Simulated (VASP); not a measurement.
# ScCu (Pm-3m) in VASP: single point with r2SCAN

Aim: the single point of ScCu with r2SCAN.

All numbers are computed with VASP 6.6.1; they aren't measurements. Logs are shortened: lines on timing, memory, paths and dates and some standing lists are left out, and cuts for length are marked.

## Step 1: The crystal as given

Symmetry: Pm-3m, No. 221, cubic system. The conventional cell has a = 3.256 Å, b = 3.256 Å, c = 3.256 Å, α = 90.00°, β = 90.00°, γ = 90.00°. Sc (site symmetry m-3m) has 8 Cu at 2.82 Å as nearest neighbours. Cu (site symmetry m-3m) is surrounded by 8 Sc at 2.82 Å.

## Step 2: Single point, r2SCAN

Contents of POSCAR:

```
ScCu
1.0
    3.2560000000      0.0000000000      0.0000000000
    0.0000000000      3.2560000000      0.0000000000
    0.0000000000      0.0000000000      3.2560000000
Sc Cu
1 1
Direct
    0.5000000000      0.5000000000      0.5000000000
    0.0000000000      0.0000000000      0.0000000000
```

Contents of INCAR.step1:

```
SYSTEM = ScCu
ALGO = Normal
EDIFF = 1E-4
ENCUT = 520
GGA = PE
ISMEAR = 0
LASPH = .TRUE.
LCHARG = .FALSE.
LREAL = .FALSE.
LWAVE = .TRUE.
NBANDS = 18
NELM = 100
PREC = Accurate
SIGMA = 0.1
```

Contents of INCAR.step2:

```
SYSTEM = ScCu
ALGO = Normal
EDIFF = 1E-7
ENCUT = 520
ISIF = 2
ISMEAR = 0
ISTART = 1
LASPH = .TRUE.
LCHARG = .FALSE.
LMIXTAU = .TRUE.
LREAL = .FALSE.
LWAVE = .FALSE.
METAGGA = R2SCAN
NBANDS = 18
NELM = 100
PREC = Accurate
SIGMA = 0.1
```

Contents of KPOINTS:

```
k-points
0
G
  6 6 6
  0 0 0
```

Potentials or basis: VASP PAW PBE potentials, release 64 (Sc_sv, Cu).

Run with:

```
$ cat potpaw_PBE.64/Sc_sv/POTCAR potpaw_PBE.64/Cu/POTCAR > POTCAR
$ cp INCAR.step1 INCAR
$ mpirun -np 1 vasp_std > vasp.out
$ cp INCAR.step2 INCAR
$ mpirun -np 1 vasp_std > vasp.out
```

OUTCAR:

```text
SYSTEM = ScCu
   EDIFF = 1E-7
   ENCUT = 520
   ISIF = 2
   ISMEAR = 0
   ISTART = 1
   LASPH = .TRUE.
   LREAL = .FALSE.
   METAGGA = R2SCAN
   NELM = 100
   PREC = Accurate

 ion  position               nearest neighbor table
   1  0.500  0.500  0.500-   2 2.82   2 2.82   2 2.82   2 2.82   2 2.82   2 2.82   2 2.82   2 2.82

   2  0.000  0.000  0.000-   1 2.82   1 2.82   1 2.82   1 2.82   1 2.82   1 2.82   1 2.82   1 2.82

  LATTYP: Found a simple cubic cell.
 ALAT       =     3.2560000000

  Lattice vectors:

 A1 = (   3.2560000000,   0.0000000000,   0.0000000000)
 A2 = (   0.0000000000,   3.2560000000,   0.0000000000)
 A3 = (   0.0000000000,   0.0000000000,   3.2560000000)

Analysis of symmetry for initial positions (statically):
=====================================================================
 Subroutine PRICEL returns:
 Original cell was already a primitive cell.

 Routine SETGRP: Setting up the symmetry group for a
 simple cubic supercell.

 Subroutine GETGRP returns: Found 48 space group operations
 (whereof 48 operations were pure point group operations)
 out of a pool of 48 trial point group operations.

The static configuration has the point symmetry O_h .

Analysis of symmetry for dynamics (positions and initial velocities):
=====================================================================
 Subroutine PRICEL returns:
 Original cell was already a primitive cell.

 Routine SETGRP: Setting up the symmetry group for a
 simple cubic supercell.

 Subroutine GETGRP returns: Found 48 space group operations
 (whereof 48 operations were pure point group operations)
 out of a pool of 48 trial point group operations.

The dynamic configuration has the point symmetry O_h .

 Subroutine INISYM returns: Found 48 space group operations
 (whereof 48 operations are pure point group operations),
 and found     1 'primitive' translations

----------------------------------------------------------------------------------------

                                     Primitive cell

  volume of cell :      34.5186

  direct lattice vectors                    reciprocal lattice vectors
     3.256000000  0.000000000  0.000000000     0.307125307  0.000000000  0.000000000
     0.000000000  3.256000000  0.000000000     0.000000000  0.307125307  0.000000000
     0.000000000  0.000000000  3.256000000     0.000000000  0.000000000  0.307125307

  length of vectors
     3.256000000  3.256000000  3.256000000     0.307125307  0.307125307  0.307125307

  position of ions in fractional coordinates (direct lattice)
     0.500000000  0.500000000  0.500000000
     0.000000000  0.000000000  0.000000000

  ion indices of the primitive-cell ions
   primitive index   ion index
                 1           1
                 2           2

----------------------------------------------------------------------------------------

 KPOINTS: k-points

Automatic generation of k-mesh.
 Grid dimensions read from file:
 generate k-points for:    6    6    6

 Generating k-lattice:

  Cartesian coordinates                     Fractional coordinates (reciprocal lattice)
     0.051187551  0.000000000  0.000000000     0.166666667  0.000000000  0.000000000
     0.000000000  0.051187551  0.000000000     0.000000000  0.166666667  0.000000000
     0.000000000  0.000000000  0.051187551     0.000000000  0.000000000  0.166666667

  Length of vectors
     0.051187551  0.051187551  0.051187551

  Shift w.r.t. Gamma in fractional coordinates (k-lattice)
     0.000000000  0.000000000  0.000000000

 Subroutine IBZKPT returns following result:
 ===========================================

 Found     20 irreducible k-points:

 Following reciprocal coordinates:
            Coordinates               Weight
  0.000000  0.000000  0.000000      1.000000
  0.166667  0.000000  0.000000      6.000000
  0.333333  0.000000  0.000000      6.000000
  0.500000  0.000000  0.000000      3.000000
  0.166667  0.166667  0.000000     12.000000
  0.333333  0.166667  0.000000     24.000000
[... 12 lines left out ...]
  0.500000  0.500000  0.333333      6.000000
  0.500000  0.500000  0.500000      1.000000
   k-points           NKPTS =     20   k-points in BZ     NKDIM =     20   number of bands    NBANDS=     18
   number of dos      NEDOS =    301   number of ions     NIONS =      2
   total plane-waves  NPLWV =  13824
   dimension x,y,z NGX =    24 NGY =   24 NGZ =   24
   dimension x,y,z NGXF=    48 NGYF=   48 NGZF=   48
   ions per type =               1   1
   NGX,Y,Z   is equivalent  to a cutoff of  12.25, 12.25, 12.25 a.u.
   NGXF,Y,Z  is equivalent  to a cutoff of  24.51, 24.51, 24.51 a.u.
 SYSTEM =  ScCu
   PREC   = accura    normal or accurate (medium, high low for compatibility)
   ISTART =      1    job   : 0-new  1-cont  2-samecut
   ICHARG =      0    charge: 1-file 2-atom 10-const
   ISPIN  =      1    spin polarized calculation?
   LNONCOLLINEAR =      F non collinear calculations
   LSORBIT =      F    spin-orbit coupling
   LASPH  =      T    aspherical Exc in radial PAW
   ENCUT  =  520.0 eV  38.22 Ry    6.18 a.u.   6.05  6.05  6.05*2*pi/ulx,y,z
   NELM   =    100;   NELMIN=  2; NELMDL=  0     # of ELM steps
   EDIFF  = 0.1E-06   stopping-criterion for ELM
   LREAL  =      F    real-space projection
   EDIFFG = 0.1E-05   stopping-criterion for IOM
   NSW    =      0    number of steps for IOM
   IBRION =     -1    ionic relax: 0-MD 1-quasi-New 2-CG
   NFREE  =      0    steps in history (QN), initial steepest desc. (CG)
   ISIF   =      2    stress and relaxation
   ISYM   =      2    0-nonsym 1-usesym 2-fastsym
   POTIM  = 0.5000    time-step for ionic-motion
   TEBEG  =    0.0;   TEEND  =   0.0 temperature during run
   PSTRESS=    0.0 pullay stress
   NELECT =      22.0000    total number of electrons
   NUPDOWN=      -1.0000    fix difference up-down
   EMIN   =  10.00;   EMAX   =-10.00  energy-range for DOS
   EFERMI =   0.00;   METHOD = LEGACY
   ISMEAR =     0;   SIGMA  =   0.10  broadening in eV -4-tet -1-fermi 0-gaus
   EFERMI_NEDOS =   21; number of points for ismear=-14 and -15
   IALGO  =     38    algorithm
   IMIX   =      4    mixing-type and parameters
     AMIX     =   0.40;   BMIX     =  1.00
     AMIX_MAG =   1.60;   BMIX_MAG =  1.00
  volume/ion in A,a.u.               =      17.26       116.47
  Fermi-wavevector in a.u.,A,eV,Ry     =   1.408850  2.662340 27.005625  1.984857
  Thomas-Fermi vector in A             =   2.530966
   LORBIT       =      0    0 simple, 1 ext, 2 COOP (PROOUT), +10 PAW based schemes
   METAGGA = R2SCAN    functional components
   LHFCALC =     F    Hartree Fock is set to
   AEXX    =    0.0000 exact exchange contribution
   IVDW    =     0    specifies the selected vdW correction
   LEPSILON=     F    determine dielectric tensor
   LRPA    =     F    only Hartree local field effects (RPA)
 non-spin polarized calculation
 Gauss-broadening in eV      SIGMA  =   0.10
  energy-cutoff  :      520.00
  volume of cell :       34.52
 maximum number of plane-waves:       952
   NGX = 13   NGY = 13   NGZ = 13

 number of electron      21.9999972 magnetization

 Free energy of the ion-electron system (eV)
  ---------------------------------------------------
  ext. energy  EPLUGINS =         0.00000000
  ---------------------------------------------------
  free energy    TOTEN  =       -22.71709019 eV

  energy without entropy =      -22.71003131  energy(sigma->0) =      -22.71356075

 E-fermi :   5.4486     XC(G=0): -11.9806

 val. band max:        5.3921663649   @ k =   0.3333   0.3333   0.1667
 cond. band min:       5.5068196845   @ k =   0.5000   0.5000   0.0000
 fundamental gap:      0.1146533196
 Fermi energy:         5.4486184024

 k-point     1 :       0.0000    0.0000    0.0000
  band No.  band energies     occupation
      1     -46.3187      2.00000
      2     -23.8656      2.00000
      3     -23.8656      2.00000
      4     -23.8656      2.00000
      5      -2.0061      2.00000
      6       1.5110      2.00000
[... 10 lines left out ...]
     17      12.5762      0.00000
     18      12.5762      0.00000

 k-point     2 :       0.1667    0.0000    0.0000
  band No.  band energies     occupation
      1     -46.3132      2.00000
      2     -23.9258      2.00000
      3     -23.8605      2.00000
      4     -23.8605      2.00000
      5      -1.5390      2.00000
      6       1.6078      2.00000
[... 10 lines left out ...]
     17      13.6814      0.00000
     18      13.6814      0.00000

 k-point     3 :       0.3333    0.0000    0.0000
  band No.  band energies     occupation
      1     -46.3022      2.00000
      2     -24.0443      2.00000
      3     -23.8504      2.00000
      4     -23.8504      2.00000
      5      -0.2637      2.00000
      6       1.8144      2.00000
[... 10 lines left out ...]
     17      15.9601      0.00000
     18      15.9601      0.00000

 k-point     4 :       0.5000    0.0000    0.0000
  band No.  band energies     occupation
      1     -46.2968      2.00000
      2     -24.1027      2.00000
      3     -23.8453      2.00000
      4     -23.8453      2.00000
      5       0.9038      2.00000
      6       1.9252      2.00000
[... 291 lines left out ...]
      4     -23.9896      2.00000
      5       1.8003      2.00000
      6       1.9600      2.00000
[... 10 lines left out ...]
     17      10.9905      0.00000
     18      14.1715      0.00000

 k-point    19 :       0.5000    0.5000    0.3333
  band No.  band energies     occupation
      1     -46.2607      2.00000
      2     -24.0443      2.00000
      3     -24.0443      2.00000
      4     -23.9845      2.00000
      5       1.8084      2.00000
      6       1.9463      2.00000
[... 10 lines left out ...]
     17      10.7322      0.00000
     18      12.6620      0.00000

 k-point    20 :       0.5000    0.5000    0.5000
  band No.  band energies     occupation
      1     -46.2555      2.00000
      2     -24.0372      2.00000
      3     -24.0372      2.00000
      4     -24.0372      2.00000
      5       1.9084      2.00000
      6       1.9084      2.00000
[... 10 lines left out ...]
     17      12.0638      0.00000
     18      12.0638      0.00000

------------------------ aborting loop because EDIFF is reached ----------------------------------------

  FORCE on cell =-STRESS in cart. coord.  units (eV):
  Direction    XX          YY          ZZ          XY          YZ          ZX
  --------------------------------------------------------------------------------------
  -------------------------------------------------------------------------------------
  Total       -0.2296601     -0.2296601     -0.2296601      0.0000000      0.0000000     -0.0000000
  in kB      -10.6596514    -10.6596514    -10.6596514      0.0000000      0.0000000     -0.0000000
  external PRESSURE =     -10.6596514 kB  Pullay stress =       0.0000000 kB

 VOLUME and BASIS-vectors are now :
 -----------------------------------------------------------------------------
  energy-cutoff  :      520.00
  volume of cell :       34.52
      direct lattice vectors                 reciprocal lattice vectors
     3.256000000  0.000000000  0.000000000     0.307125307  0.000000000  0.000000000
     0.000000000  3.256000000  0.000000000     0.000000000  0.307125307  0.000000000
     0.000000000  0.000000000  3.256000000     0.000000000  0.000000000  0.307125307

 POSITION                                       TOTAL-FORCE (eV/Angst)
 -----------------------------------------------------------------------------------
      1.62800      1.62800      1.62800         0.000000      0.000000      0.000000
      0.00000      0.00000      0.00000         0.000000      0.000000      0.000000
 -----------------------------------------------------------------------------------
    total drift:                                0.000000      0.000000     -0.000000

  FREE ENERGIE OF THE ION-ELECTRON SYSTEM (eV)
  ---------------------------------------------------
  free  energy   TOTEN  =       -22.7170901896 eV

  energy  without entropy=      -22.7100313147  energy(sigma->0) =      -22.71356075
```

Wall time 22 s (1 thread of Intel Xeon Platinum 8488C (Sapphire Rapids), shared host); peak memory 0.15 GiB.

Results:

| Item | Value |
| --- | --- |
| Free energy | -22.7171 eV |
| Pressure | -1.1 GPa |
| Band gap on the k mesh | none (metal or under the smearing width) |

Caveat: the PAW data sets were made with another functional, which shifts forces and pressure a little.
